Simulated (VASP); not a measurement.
# Si18N24O (a cell with a defect) in VASP: notebook, part 3 of 4

VASP 6.6.1. Earlier steps stand in the parts before.

### Step 5. Relaxation of the atoms, PBE

The input, INCAR:

```
PREC     = Accurate       # precision mode
ENCUT    = 520            # plane-wave cutoff, eV
EDIFF    = 1E-7           # SCF threshold, eV
ISMEAR   = -1             # smearing method
SIGMA    = 0.01           # smearing width, eV
LREAL    = Auto         
LASPH    = True           # aspherical terms in the spheres
NELM     = 120            # most SCF steps
ALGO     = Normal         # electronic algorithm
ISIF     = 2              # what is computed and relaxed
LWAVE    = False          # write WAVECAR
LCHARG   = False          # write CHGCAR
GGA      = PE             # functional
IBRION   = 2              # ionic algorithm
NSW      = 90             # ionic steps
EDIFFG   = -0.02          # ionic threshold
NELECT   = 200.0        
GGA_COMPAT= False        
NELMIN   = 4            
ISYM     = -1
```

The input, KPOINTS:

```
explicit points
1
Reciprocal
  0.25000000   0.25000000   0.25000000 1
```

The input, POSCAR:

```
Si18N24O
1.0
    7.6633883300      0.0000000000      0.0000000000
   -3.8316941700      6.6366889800      0.0000000000
    0.0000000000      0.0000000000      8.7784169900
Si N O
18 24 1
Direct
    0.2272492400      0.8231246700      0.2552136700
    0.4077135100      0.2321523900      0.0842179400
    0.8278827300      0.5928642200      0.0759416100
    0.1739696200      0.4052042200      0.2500571700
    0.5937496200      0.7639621400      0.2509040100
    0.7681647500      0.1717600100      0.0829197200
    0.2310993400      0.8249884700      0.5833333300
    0.4061108600      0.2310993400      0.4166666700
    0.8249884700      0.5938891400      0.4166666700
    0.1750115300      0.4061108600      0.5833333300
    0.5938891400      0.7689006600      0.5833333300
    0.7689006600      0.1750115300      0.4166666700
    0.2420575900      0.8343057300      0.9182819300
    0.4061108600      0.2310993400      0.7500000000
    0.8249884700      0.5938891400      0.7500000000
    0.1742221500      0.4056108600      0.9163321300
    0.5918328700      0.7675928600      0.9155609100
    0.7689006600      0.1750115300      0.7500000000
    0.3328376400      0.6663022400      0.2524304900
    0.6675942500      0.3315923100      0.0812602000
    0.9647951200      0.6622847200      0.2452153300
    0.3022284900      0.9713249900      0.0898730300
    0.6698089800      0.6979072100      0.0823341600
    0.3319381100      0.3032769800      0.2488895500
    0.0304010200      0.3292854600      0.0839828400
    0.7007317100      0.0255089600      0.2490382900
    0.3273424300      0.6765927400      0.5846650500
    0.6537306000      0.3185256400      0.4069427100
    0.9691753800      0.6699950300      0.5833333300
    0.2991803500      0.9691753800      0.4166666700
    0.6699950300      0.7008196500      0.4166666700
    0.3300049700      0.2991803500      0.5833333300
    0.0308246200      0.3300049700      0.4166666700
    0.7008196500      0.0308246200      0.5833333300
    0.3327198700      0.6663199200      0.9239734000
    0.6790296700      0.3545017400      0.7519658800
    0.9774668800      0.6768142400      0.9153623100
    0.2991803500      0.9691753800      0.7500000000
    0.6699950300      0.7008196500      0.7500000000
    0.3299043500      0.2996707200      0.9192513700
    0.0308246200      0.3300049700      0.7500000000
    0.7061319300      0.0305933800      0.9172900100
    0.0000000000      0.0000000000      0.5000000000
```

Potentials or basis: VASP PAW PBE potentials, release 64 (Si, N, O).

Run with:

```console
> cat potpaw_PBE.64/Si/POTCAR potpaw_PBE.64/N/POTCAR potpaw_PBE.64/O/POTCAR > POTCAR
> mpirun -np 1 vasp_std > vasp.out
```

OUTCAR:

```text
PREC = Accurate
   ENCUT = 520
   EDIFF = 1E-7
   ISMEAR = -1
   LREAL = Auto
   LASPH = True
   NELM = 120
   ISIF = 2
   GGA = PE
   IBRION = 2
   NSW = 90
   EDIFFG = -0.02
   NELECT = 200.0
   NELMIN = 4
   ISYM = -1

 ion  position               nearest neighbor table
   1  0.227  0.823  0.255-  30 1.72  19 1.75  22 1.75  21 1.76   7 2.88  13 2.96   4 3.02   9 3.03
                             5 3.06   8 3.06   3 3.09   2 3.11
   2  0.408  0.232  0.084-  40 1.74  20 1.74  22 1.74  24 1.74   8 2.92  14 2.93   3 3.02   6 3.02
                            13 3.03   4 3.08  16 3.09   1 3.11
   3  0.828  0.593  0.076-  37 1.73  21 1.74  20 1.75  23 1.76  15 2.86   9 2.99   2 3.02   6 3.02
                            17 3.08  13 3.09   1 3.09   5 3.11
   4  0.174  0.405  0.250-  24 1.74  25 1.74  33 1.74  19 1.75  10 2.93  16 2.93   5 3.01   1 3.02
                            12 3.07   8 3.08   6 3.08   2 3.08
   5  0.594  0.764  0.251-  31 1.73  26 1.75  19 1.75  23 1.76  11 2.92  17 2.94   4 3.01   9 3.04
                             1 3.06   6 3.09  12 3.10   3 3.11
   6  0.768  0.172  0.083-  42 1.73  20 1.74  25 1.75  26 1.75  18 2.92  12 2.93   2 3.02   3 3.02
                            17 3.06  16 3.08   4 3.08   5 3.09
   7  0.231  0.825  0.583-  27 1.64  29 1.75  30 1.75  38 1.75   1 2.88  13 2.94  11 3.02  10 3.02
                             9 3.07   8 3.07  15 3.07  14 3.07
   8  0.406  0.231  0.417-  28 1.67  30 1.75  32 1.75  24 1.76   2 2.92  14 2.93  12 3.02   9 3.02
                             1 3.06  10 3.07   7 3.07   4 3.08
   9  0.825  0.594  0.417-  31 1.75  29 1.75  21 1.77  28 1.85  15 2.93   3 2.99   8 3.02  12 3.02
[... 41 lines left out ...]
  41  0.031  0.330  0.750-  16 1.74  18 1.75  10 1.75
  42  0.706  0.031  0.917-   6 1.73  17 1.75  18 1.76
  43  0.000  0.000  0.500-

IMPORTANT INFORMATION: All symmetrisations will be switched off!
NOSYMM: (Re-)initialisation of all symmetry stuff for point group C_1.

----------------------------------------------------------------------------------------

                                     Primitive cell

  volume of cell :     446.4661

  direct lattice vectors                    reciprocal lattice vectors
[... 188 lines left out ...]
      2     -10.7728      2.00000
      3     -10.6269      2.00000
      4     -10.4926      2.00000
      5     -10.0827      2.00000
      6      -9.8808      2.00000
[... 104 lines left out ...]
    111      12.3107      0.00000
    112      12.3717      0.00000
 [bands above 112 left out]

------------------------ aborting loop because EDIFF is reached ----------------------------------------

  FORCE on cell =-STRESS in cart. coord.  units (eV):
  Direction    XX          YY          ZZ          XY          YZ          ZX
  --------------------------------------------------------------------------------------
  -------------------------------------------------------------------------------------
  Total       25.1646070     27.2155895     20.1235034     -0.0485551     -1.4305732      0.1975849
  in kB       90.3050900     97.6651951     72.2147095     -0.1742436     -5.1337198      0.7090483
  external PRESSURE =      86.7283315 kB  Pullay stress =       0.0000000 kB
[... 212 lines left out ...]
  FREE ENERGIE OF THE ION-ELECTRON SYSTEM (eV)
  ---------------------------------------------------
  free  energy   TOTEN  =      -328.2319563637 eV

  energy  without entropy=     -328.2319563637  energy(sigma->0) =     -328.23195636

[... ionic steps 4 to 83 ...]

--------------------------------------- Ionic step       84  -------------------------------------------

 number of electron     200.0000000 magnetization

------------------------ aborting loop because EDIFF is reached ----------------------------------------
[... 149 lines left out ...]
--------------------------------------- Ionic step       86  -------------------------------------------

 number of electron     200.0000000 magnetization

 Free energy of the ion-electron system (eV)
  ---------------------------------------------------
  ext. energy  EPLUGINS =         0.00000000
  ---------------------------------------------------
  free energy    TOTEN  =      -331.60482357 eV

  energy without entropy =     -331.60482357  energy(sigma->0) =     -331.60482357

 E-fermi :   7.5753     XC(G=0): -10.9202

 val. band max:        7.3109645634   @ k =   0.2500   0.2500   0.2500
 cond. band min:      11.2917094866   @ k =   0.2500   0.2500   0.2500
 fundamental gap:      3.9807449232
 Fermi energy:         7.5753333491

 k-point     1 :       0.2500    0.2500    0.2500
  band No.  band energies     occupation
      1     -11.4751      2.00000
      2     -10.9615      2.00000
      3     -10.5889      2.00000
      4     -10.3829      2.00000
      5     -10.2063      2.00000
      6      -9.8951      2.00000
[... 104 lines left out ...]
    111      12.4269      0.00000
    112      12.5069      0.00000
 [bands above 112 left out]

------------------------ aborting loop because EDIFF is reached ----------------------------------------

  FORCE on cell =-STRESS in cart. coord.  units (eV):
  Direction    XX          YY          ZZ          XY          YZ          ZX
  --------------------------------------------------------------------------------------
  -------------------------------------------------------------------------------------
  Total       15.5586706     26.3905945     21.8438232     -2.0392207      3.7256610     -1.6866792
  in kB       55.8334626     94.7046385     78.3882069     -7.3178972     13.3698156     -6.0527754
  external PRESSURE =      76.3087693 kB  Pullay stress =       0.0000000 kB
[... 58 lines left out ...]
  FREE ENERGIE OF THE ION-ELECTRON SYSTEM (eV)
  ---------------------------------------------------
  free  energy   TOTEN  =      -331.6048235740 eV

  energy  without entropy=     -331.6048235740  energy(sigma->0) =     -331.60482357

 reached required accuracy - stopping structural energy minimisation
```

CONTCAR:

```text
Si18N24O
   1.00000000000000
     7.6633883300000001    0.0000000000000000    0.0000000000000000
    -3.8316941700000000    6.6366889799999997    0.0000000000000000
     0.0000000000000000    0.0000000000000000    8.7784169900000002
  Si              N               O
    18    24     1
Direct
     0.2393639103239045    0.8190447351173419    0.2460967028418157
     0.4008831068608513    0.2264603463612825    0.0885403998550734
     0.8267687818148857    0.5929859825165658    0.0847059459187214
     0.1667436213281916    0.3976014789748792    0.2521334904624565
     0.5945920760706127    0.7676843479068722    0.2500328383040695
     0.7661609938067657    0.1736371061030637    0.0836109025941295
[... 35 lines left out ...]
     0.6996511039907547    0.0297789934691460    0.9175092149312428
     0.1221491459924297    0.0148843588295543    0.5035652525161199

  0.00000000E+00  0.00000000E+00  0.00000000E+00
  0.00000000E+00  0.00000000E+00  0.00000000E+00
  0.00000000E+00  0.00000000E+00  0.00000000E+00
  0.00000000E+00  0.00000000E+00  0.00000000E+00
  0.00000000E+00  0.00000000E+00  0.00000000E+00
  0.00000000E+00  0.00000000E+00  0.00000000E+00
[... 35 lines left out ...]
  0.00000000E+00  0.00000000E+00  0.00000000E+00
  0.00000000E+00  0.00000000E+00  0.00000000E+00
```

Run time: 79 min. Hardware: 1 thread of Intel Xeon 6975P-C (Granite Rapids), shared host; peak memory 0.62 GiB.

What came out:

```
Free energy                  : -331.6048 eV
Energy gained by relaxing    : 118.1 meV/atom
Ionic steps                  : 86
Largest force after relaxing : 0.016 eV/Å
```

Forces in eV/Å, atoms in the order of the input:
```
Si  -0.001 -0.004 -0.010
Si   0.001  0.008 -0.001
Si   0.007 -0.003 -0.009
Si   0.004  0.003 -0.001
Si   0.000 -0.003 -0.007
Si   0.001  0.003 -0.002
Si  -0.005  0.001  0.004
Si   0.002  0.004  0.000
Si  -0.003  0.003 -0.005
Si  -0.011 -0.006 -0.004
Si   0.008  0.001  0.004
Si  -0.006 -0.005 -0.002
Si  -0.001 -0.002  0.007
Si   0.007 -0.001  0.001
Si  -0.002  0.005  0.015
Si  -0.006  0.000  0.001
Si  -0.002 -0.002 -0.002
Si   0.004  0.004  0.005
N    0.002 -0.001  0.007
N    0.000 -0.003  0.002
N    0.006  0.001  0.000
N   -0.001  0.008 -0.001
N    0.002 -0.002  0.000
N   -0.008  0.002  0.000
N    0.004 -0.002  0.004
N   -0.003  0.002  0.004
N    0.002  0.008 -0.001
N   -0.003  0.000  0.000
N    0.005  0.000 -0.003
N    0.002 -0.007  0.006
N    0.000 -0.002  0.004
N   -0.007 -0.009  0.001
N   -0.004 -0.003  0.000
N   -0.003 -0.003 -0.005
N   -0.004  0.003  0.000
N    0.003  0.000 -0.001
N    0.000  0.011 -0.008
N   -0.002  0.001  0.004
N    0.005 -0.002  0.001
N    0.005 -0.010  0.004
N   -0.004  0.004  0.000
N    0.007  0.008 -0.005
O    0.000 -0.005 -0.007
```

The path:
| step | energy change (eV) | largest force (eV/Å) | pressure (GPa) |
| --- | --- | --- | --- |
| 1 | 0.0000 | 6.1236 | 8.67 |
| 4 | -2.2430 | 1.1309 | 7.28 |
| 7 | -2.4569 | 0.6371 | 7.03 |
| 10 | -2.5673 | 0.3397 | 6.81 |
| 13 | -2.5998 | 0.5843 | 6.70 |
| 16 | -2.8360 | 1.7423 | 6.59 |
| 19 | -2.9572 | 2.2259 | 6.54 |
| 22 | -3.0082 | 2.1986 | 6.53 |
| 25 | -3.1683 | 1.8588 | 6.55 |
| 28 | -3.1446 | 4.5352 | 7.85 |
| 31 | -3.8363 | 0.8168 | 7.07 |
| 34 | -4.2603 | 0.8068 | 7.53 |
| 37 | -4.4735 | 0.3165 | 7.49 |
| 40 | -4.5111 | 0.1895 | 7.59 |
| 43 | -4.5245 | 0.1197 | 7.52 |
| 46 | -4.5305 | 0.2129 | 7.50 |
| 49 | -4.5488 | 0.4005 | 7.46 |
| 52 | -4.6013 | 1.0304 | 7.32 |
| 55 | -4.6207 | 1.1186 | 7.26 |
| 58 | -4.7076 | 0.8713 | 7.24 |
| 61 | -4.8471 | 0.6725 | 7.39 |
| 64 | -4.9554 | 0.6976 | 7.60 |
| 67 | -5.0181 | 0.4900 | 7.47 |
| 70 | -5.0612 | 0.2111 | 7.60 |
| 73 | -5.0692 | 0.1348 | 7.62 |
| 76 | -5.0747 | 0.0881 | 7.63 |
| 79 | -5.0761 | 0.0517 | 7.66 |
| 82 | -5.0773 | 0.0305 | 7.64 |
| 85 | -5.0776 | 0.0260 | 7.62 |
| 86 | -5.0777 | 0.0156 | 7.63 |

Final structure:
```xyz
43
Lattice="7.6634 0.0000 0.0000 -3.8317 6.6367 0.0000 0.0000 0.0000 8.7784" Properties=species:S:1:pos:R:3 pbc="T T T"
Si   -1.3040    5.4357    2.1603
Si    2.2044    1.5029    0.7772
Si    4.0637    3.9355    0.7436
Si   -0.2457    2.6388    2.2133
Si    1.6151    5.0949    2.1949
Si    5.2061    1.1524    0.7340
Si   -1.6630    5.6678    4.9734
Si    1.9962    1.2994    3.7581
Si    3.9897    3.8794    3.6754
Si   -0.2749    2.7913    5.1325
Si    1.5097    5.0708    5.1211
Si    5.0954    1.1250    3.6665
Si   -1.3928    5.4978    7.9827
Si    2.1757    1.5995    6.5982
Si    4.0285    3.9218    6.5768
Si   -0.2373    2.7117    8.0546
Si    1.6077    5.1020    8.0444
Si    5.2044    1.1528    6.5835
N     0.0441    4.3450    2.1037
N     3.8114    2.2018    0.7557
N     4.8706    4.4382    2.2124
N    -1.4063    6.4079    0.6925
N     2.4668    4.6464    0.7249
N     1.3094    1.8732    2.2141
N    -1.0715    2.2127    0.7219
N     5.3292    0.1966    2.1642
N    -0.1322    4.5105    5.1371
N     3.7096    2.1715    3.6691
N     4.8609    4.2927    5.1262
N    -0.8973    6.4113    3.4903
N     2.4154    4.6571    3.6595
N     1.4274    2.3188    5.2019
N    -1.1027    2.2084    3.6709
N     5.2534    0.1958    5.1476
N    -0.0036    4.4384    8.0256
N     3.8113    2.1996    6.6483
N     4.8600    4.4361    8.0403
N    -1.4755    6.4913    6.5753
N     2.4481    4.6816    6.5919
N     1.3600    2.0095    8.1046
N    -1.0522    2.1970    6.6091
N     5.2476    0.1976    8.0543
O     0.8790    0.0988    4.4205
```

Caveat: the cell carries a net charge on a neutralising background, which shifts energy and pressure; the cell is charged against a uniform background, so pressure and absolute levels hang on convention.

[end of part 3 of 4]
